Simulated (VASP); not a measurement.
# YbB6 (Pm-3m) in VASP: single point with LDA

Aim: the single point of YbB6 with LDA.

All numbers are computed with VASP 6.6.1; they aren't measurements. Logs are shortened: lines on timing, memory, paths and dates and some standing lists are left out, and cuts for length are marked.

### 1 The cell of the first run

It takes space group Pm-3m (No. 221, cubic). The conventional cell has a = 4.058 Å, b = 4.058 Å, c = 4.058 Å, α = 90.00°, β = 90.00°, γ = 90.00°. Within 3.9 Å of Yb (site symmetry m-3m) lie 24 B at 2.98 Å. Within 2.2 Å of B (site symmetry 4mm) lie 5 B at 1.63 to 1.72 Å.

### 2 Single point, LDA

The input, INCAR:

```
PREC = Accurate ; ENCUT = 520
EDIFF = 1E-6 ; ISMEAR = -1
SIGMA = 0.025 ; LREAL = F
LASPH = T ; NELM = 100
ALGO = Normal ; ISIF = 2
LWAVE = F ; LCHARG = F
GGA = CA ; NBANDS = 30
```

The input, KPOINTS:

```
regular mesh
0
Gamma
  8 8 8
```

The input, POSCAR:

```
YbB6
1.0
    4.0579030440      0.0000000000      0.0000000000
    0.0000000000      4.0579030440      0.0000000000
    0.0000000000      0.0000000000      4.0579030440
Yb B
1 6
Direct
    0.0000000000      0.0000000000      0.0000000000
    0.2002775411      0.5000000000      0.5000000000
    0.5000000000      0.2002775411      0.5000000000
    0.7997224589      0.5000000000      0.5000000000
    0.5000000000      0.7997224589      0.5000000000
    0.5000000000      0.5000000000      0.2002775411
    0.5000000000      0.5000000000      0.7997224589
```

Potentials or basis: VASP PAW PBE potentials, release 64 (Yb, B).

Started as:

```sh
$ cat potpaw_PBE.64/Yb/POTCAR potpaw_PBE.64/B/POTCAR > POTCAR
$ mpirun -np 1 vasp_std > vasp.out
```

OUTCAR:

```text
PREC = Accurate
   ENCUT = 520
   EDIFF = 1E-6
   ISMEAR = -1
   LREAL = F
   LASPH = T
   NELM = 100
   ISIF = 2
   GGA = CA

 ion  position               nearest neighbor table
   1  0.000  0.000  0.000-   2 2.98   3 2.98   4 2.98   5 2.98   6 2.98   7 2.98   2 2.98   3 2.98
                             4 2.98   5 2.98   2 2.98   4 2.98   6 2.98   7 2.98   2 2.98   4 2.98
   2  0.200  0.500  0.500-   4 1.63   3 1.72   5 1.72   6 1.72   7 1.72   1 2.98   1 2.98   1 2.98
                             1 2.98
   3  0.500  0.200  0.500-   5 1.63   4 1.72   2 1.72   6 1.72   7 1.72   1 2.98   1 2.98   1 2.98
                             1 2.98
   4  0.800  0.500  0.500-   2 1.63   3 1.72   5 1.72   6 1.72   7 1.72   1 2.98   1 2.98   1 2.98
                             1 2.98
   5  0.500  0.800  0.500-   3 1.63   2 1.72   4 1.72   6 1.72   7 1.72   1 2.98   1 2.98   1 2.98
                             1 2.98
   6  0.500  0.500  0.200-   7 1.63   3 1.72   4 1.72   5 1.72   2 1.72   1 2.98   1 2.98   1 2.98
                             1 2.98
   7  0.500  0.500  0.800-   6 1.63   3 1.72   4 1.72   5 1.72   2 1.72   1 2.98   1 2.98   1 2.98
                             1 2.98

  LATTYP: Found a simple cubic cell.
 ALAT       =     4.0579030440

  Lattice vectors:

 A1 = (   4.0579030440,   0.0000000000,   0.0000000000)
 A2 = (   0.0000000000,   4.0579030440,   0.0000000000)
 A3 = (   0.0000000000,   0.0000000000,   4.0579030440)

Analysis of symmetry for initial positions (statically):
=====================================================================
 Subroutine PRICEL returns:
 Original cell was already a primitive cell.

 Routine SETGRP: Setting up the symmetry group for a
 simple cubic supercell.

 Subroutine GETGRP returns: Found 48 space group operations
 (whereof 48 operations were pure point group operations)
 out of a pool of 48 trial point group operations.

The static configuration has the point symmetry O_h .

Analysis of symmetry for dynamics (positions and initial velocities):
=====================================================================
 Subroutine PRICEL returns:
 Original cell was already a primitive cell.

 Routine SETGRP: Setting up the symmetry group for a
 simple cubic supercell.

 Subroutine GETGRP returns: Found 48 space group operations
 (whereof 48 operations were pure point group operations)
 out of a pool of 48 trial point group operations.

The dynamic configuration has the point symmetry O_h .

 Subroutine INISYM returns: Found 48 space group operations
 (whereof 48 operations are pure point group operations),
 and found     1 'primitive' translations

----------------------------------------------------------------------------------------

                                     Primitive cell

  volume of cell :      66.8198

  direct lattice vectors                    reciprocal lattice vectors
     4.057903044  0.000000000  0.000000000     0.246432699  0.000000000  0.000000000
     0.000000000  4.057903044  0.000000000     0.000000000  0.246432699  0.000000000
     0.000000000  0.000000000  4.057903044     0.000000000  0.000000000  0.246432699

  length of vectors
     4.057903044  4.057903044  4.057903044     0.246432699  0.246432699  0.246432699

  position of ions in fractional coordinates (direct lattice)
     0.000000000  0.000000000  0.000000000
     0.200277541  0.500000000  0.500000000
     0.500000000  0.200277541  0.500000000
     0.799722459  0.500000000  0.500000000
     0.500000000  0.799722459  0.500000000
     0.500000000  0.500000000  0.200277541
     0.500000000  0.500000000  0.799722459

  ion indices of the primitive-cell ions
   primitive index   ion index
                 1           1
                 2           2
                 3           3
                 4           4
                 5           5
                 6           6
                 7           7

----------------------------------------------------------------------------------------

 KPOINTS: regular mesh

Automatic generation of k-mesh.
 Grid dimensions read from file:
 generate k-points for:    8    8    8

 Generating k-lattice:

  Cartesian coordinates                     Fractional coordinates (reciprocal lattice)
     0.030804087  0.000000000  0.000000000     0.125000000  0.000000000  0.000000000
     0.000000000  0.030804087  0.000000000     0.000000000  0.125000000  0.000000000
     0.000000000  0.000000000  0.030804087     0.000000000  0.000000000  0.125000000

  Length of vectors
     0.030804087  0.030804087  0.030804087

  Shift w.r.t. Gamma in fractional coordinates (k-lattice)
     0.000000000  0.000000000  0.000000000

 Subroutine IBZKPT returns following result:
 ===========================================

 Found     35 irreducible k-points:

 Following reciprocal coordinates:
            Coordinates               Weight
  0.000000  0.000000  0.000000      1.000000
  0.125000  0.000000  0.000000      6.000000
  0.250000  0.000000  0.000000      6.000000
  0.375000  0.000000  0.000000      6.000000
  0.500000  0.000000  0.000000      3.000000
  0.125000  0.125000  0.000000     12.000000
[... 16 lines left out ...]
  0.375000  0.375000  0.125000     24.000000
  0.500000  0.375000  0.125000     24.000000
 [... further k-points ...]
   k-points           NKPTS =     35   k-points in BZ     NKDIM =     35   number of bands    NBANDS=     30
   number of dos      NEDOS =    301   number of ions     NIONS =      7
   total plane-waves  NPLWV =  27000
   dimension x,y,z NGX =    30 NGY =   30 NGZ =   30
   dimension x,y,z NGXF=    60 NGYF=   60 NGZF=   60
   ions per type =               1   6
   NGX,Y,Z   is equivalent  to a cutoff of  12.29, 12.29, 12.29 a.u.
   NGXF,Y,Z  is equivalent  to a cutoff of  24.58, 24.58, 24.58 a.u.
 SYSTEM =  unknown system
   PREC   = accura    normal or accurate (medium, high low for compatibility)
   ISTART =      0    job   : 0-new  1-cont  2-samecut
   ICHARG =      2    charge: 1-file 2-atom 10-const
   ISPIN  =      1    spin polarized calculation?
   LNONCOLLINEAR =      F non collinear calculations
   LSORBIT =      F    spin-orbit coupling
   LASPH  =      T    aspherical Exc in radial PAW
   ENCUT  =  520.0 eV  38.22 Ry    6.18 a.u.   7.55  7.55  7.55*2*pi/ulx,y,z
   NELM   =    100;   NELMIN=  2; NELMDL= -5     # of ELM steps
   EDIFF  = 0.1E-05   stopping-criterion for ELM
   LREAL  =      F    real-space projection
   EDIFFG = 0.1E-04   stopping-criterion for IOM
   NSW    =      0    number of steps for IOM
   IBRION =     -1    ionic relax: 0-MD 1-quasi-New 2-CG
   NFREE  =      0    steps in history (QN), initial steepest desc. (CG)
   ISIF   =      2    stress and relaxation
   ISYM   =      2    0-nonsym 1-usesym 2-fastsym
   POTIM  = 0.5000    time-step for ionic-motion
   TEBEG  =    0.0;   TEEND  =   0.0 temperature during run
   PSTRESS=    0.0 pullay stress
   NELECT =      42.0000    total number of electrons
   NUPDOWN=      -1.0000    fix difference up-down
   EMIN   =  10.00;   EMAX   =-10.00  energy-range for DOS
   EFERMI =   0.00;   METHOD = LEGACY
   ISMEAR =    -1;   SIGMA  =   0.03  broadening in eV -4-tet -1-fermi 0-gaus
   EFERMI_NEDOS =   21; number of points for ismear=-14 and -15
   IALGO  =     38    algorithm
   IMIX   =      4    mixing-type and parameters
     AMIX     =   0.40;   BMIX     =  1.00
     AMIX_MAG =   1.60;   BMIX_MAG =  1.00
  volume/ion in A,a.u.               =       9.55        64.42
  Fermi-wavevector in a.u.,A,eV,Ry     =   1.402349  2.650056 26.757001  1.966584
  Thomas-Fermi vector in A             =   2.525120
   LORBIT       =      0    0 simple, 1 ext, 2 COOP (PROOUT), +10 PAW based schemes
   GGA     = CA    functional components
   LHFCALC =     F    Hartree Fock is set to
   AEXX    =    0.0000 exact exchange contribution
   IVDW    =     0    specifies the selected vdW correction
   LEPSILON=     F    determine dielectric tensor
   LRPA    =     F    only Hartree local field effects (RPA)
 non-spin polarized calculation
  energy-cutoff  :      520.00
  volume of cell :       66.82
 maximum number of plane-waves:      1856
   NGX = 15   NGY = 15   NGZ = 15

 number of electron      42.0000002 magnetization

 Free energy of the ion-electron system (eV)
  ---------------------------------------------------
  ext. energy  EPLUGINS =         0.00000000
  ---------------------------------------------------
  free energy    TOTEN  =       -51.09317680 eV

  energy without entropy =      -51.08921116  energy(sigma->0) =      -51.09119398

 E-fermi :   4.7383     XC(G=0): -11.7260

 val. band max:        4.7134068517   @ k =   0.5000   0.1250   0.0000
 cond. band min:       4.8525990205   @ k =   0.3750   0.0000   0.0000
 fundamental gap:      0.1391921688
 Fermi energy:         4.7382590486

 k-point     1 :       0.0000    0.0000    0.0000
  band No.  band energies     occupation
      1     -46.4950      2.00000
      2     -19.0081      2.00000
      3     -19.0081      2.00000
      4     -19.0081      2.00000
      5     -10.4526      2.00000
      6      -3.0727      2.00000
[... 22 lines left out ...]
     29      10.3470      0.00000
     30      10.3470      0.00000

 k-point     2 :       0.1250    0.0000    0.0000
  band No.  band energies     occupation
      1     -46.4948      2.00000
      2     -19.0236      2.00000
      3     -19.0063      2.00000
      4     -19.0063      2.00000
      5     -10.3898      2.00000
      6      -3.6964      2.00000
[... 22 lines left out ...]
     29      10.0138      0.00000
     30      10.1011      0.00000

 k-point     3 :       0.2500    0.0000    0.0000
  band No.  band energies     occupation
      1     -46.4942      2.00000
      2     -19.0606      2.00000
      3     -19.0021      2.00000
      4     -19.0021      2.00000
      5     -10.2276      2.00000
      6      -4.6070      2.00000
[... 22 lines left out ...]
     29      10.3095      0.00000
     30      10.6522      0.00000

 k-point     4 :       0.3750    0.0000    0.0000
  band No.  band energies     occupation
      1     -46.4936      2.00000
      2     -19.0971      2.00000
      3     -18.9979      2.00000
      4     -18.9979      2.00000
      5     -10.0457      2.00000
      6      -5.2785      2.00000
[... 22 lines left out ...]
     29      11.5710      0.00000
     30      11.9013      0.00000

 k-point     5 :       0.5000    0.0000    0.0000
  band No.  band energies     occupation
      1     -46.4934      2.00000
      2     -19.1121      2.00000
      3     -18.9961      2.00000
      4     -18.9961      2.00000
      5      -9.9628      2.00000
      6      -5.5280      2.00000
[... 22 lines left out ...]
     29      12.3532      0.00000
     30      12.4145      0.00000
[... 526 lines left out ...]
     29      11.3642      0.00000
     30      12.3137      0.00000

 k-point    22 :       0.5000    0.2500    0.1250
  band No.  band energies     occupation
      1     -46.4923      2.00000
      2     -19.0993      2.00000
      3     -19.0424      2.00000
      4     -19.0043      2.00000
      5      -9.8508      2.00000
      6      -5.0247      2.00000
[... 22 lines left out ...]
     29      11.7897      0.00000
     30      12.3811      0.00000

 k-point    23 :       0.3750    0.3750    0.1250
  band No.  band energies     occupation
      1     -46.4919      2.00000
      2     -19.0797      2.00000
      3     -19.0773      2.00000
      4     -19.0018      2.00000
      5      -9.8199      2.00000
      6      -4.5903      2.00000
[... 22 lines left out ...]
     29      11.3361      0.00000
     30      12.0834      0.00000

 k-point    24 :       0.5000    0.3750    0.1250
  band No.  band energies     occupation
      1     -46.4917      2.00000
      2     -19.0924      2.00000
      3     -19.0758      2.00000
      4     -19.0000      2.00000
      5      -9.7828      2.00000
      6      -4.6778      2.00000
[... 22 lines left out ...]
     29      11.4503      0.00000
     30      13.0611      0.00000

 [... further k-points ...]
[... 5 lines left out ...]
  --------------------------------------------------------------------------------------
  -------------------------------------------------------------------------------------
  Total        0.0963501      0.0963501      0.0963501      0.0000000      0.0000000      0.0000000
  in kB        2.3102444      2.3102444      2.3102444      0.0000000      0.0000000      0.0000000
  external PRESSURE =       2.3102444 kB  Pullay stress =       0.0000000 kB

 VOLUME and BASIS-vectors are now :
 -----------------------------------------------------------------------------
  energy-cutoff  :      520.00
  volume of cell :       66.82
      direct lattice vectors                 reciprocal lattice vectors
     4.057903044  0.000000000  0.000000000     0.246432699  0.000000000  0.000000000
     0.000000000  4.057903044  0.000000000     0.000000000  0.246432699  0.000000000
     0.000000000  0.000000000  4.057903044     0.000000000  0.000000000  0.246432699

 POSITION                                       TOTAL-FORCE (eV/Angst)
 -----------------------------------------------------------------------------------
      0.00000      0.00000      0.00000        -0.000000      0.000000      0.000000
      0.81271      2.02895      2.02895        -0.063073      0.000000      0.000000
      2.02895      0.81271      2.02895        -0.000000     -0.063073      0.000000
      3.24520      2.02895      2.02895         0.063073     -0.000000     -0.000000
      2.02895      3.24520      2.02895        -0.000000      0.063073     -0.000000
      2.02895      2.02895      0.81271        -0.000000     -0.000000     -0.063073
      2.02895      2.02895      3.24520        -0.000000      0.000000      0.063073
 -----------------------------------------------------------------------------------
    total drift:                                0.000000      0.000000      0.000000

  FREE ENERGIE OF THE ION-ELECTRON SYSTEM (eV)
  ---------------------------------------------------
  free  energy   TOTEN  =       -51.0931768010 eV

  energy  without entropy=      -51.0892111554  energy(sigma->0) =      -51.09119398
```

It used 460 s of CPU time on 1 thread of AMD EPYC 7R13 Processor (Zen 3) (shared host).

What came out:

```
Free energy   : -51.0932 eV
Pressure      : 0.2 GPa
Largest force : 0.063 eV/Å
```

Forces on the atoms (eV/Å):
```
Yb   0.000  0.000  0.000
B   -0.063  0.000  0.000
B    0.000 -0.063  0.000
B    0.063  0.000  0.000
B    0.000  0.063  0.000
B    0.000  0.000 -0.063
B    0.000  0.000  0.063
```

Levels at points of the mesh, in eV from the Fermi level:
```tsv
k point	band 18	band 19	band 20	band 21	band 22	band 23	band 24	band 25
(0.00, 0.00, 0.00)	-0.27	-0.22	-0.22	-0.22	2.48	2.48	2.48	3.13
(0.50, 0.00, 0.00)	-0.25	-0.19	-0.16	-0.16	0.20	2.97	2.97	3.17
(0.50, 0.50, 0.00)	-0.24	-0.21	-0.20	-0.20	2.83	2.83	4.27	4.83
(0.50, 0.50, 0.50)	-0.27	-0.27	-0.27	-0.27	3.00	5.64	5.81	5.81
```

Caveat: the PAW data sets were made with another functional, which shifts forces and pressure a little; spin-orbit coupling is left out, which moves the levels of the heavy elements; without U or exact exchange the f levels are misplaced, which can shift volumes. Spin polarisation is off, so any magnetic state and its effect on volume and gap are missing.
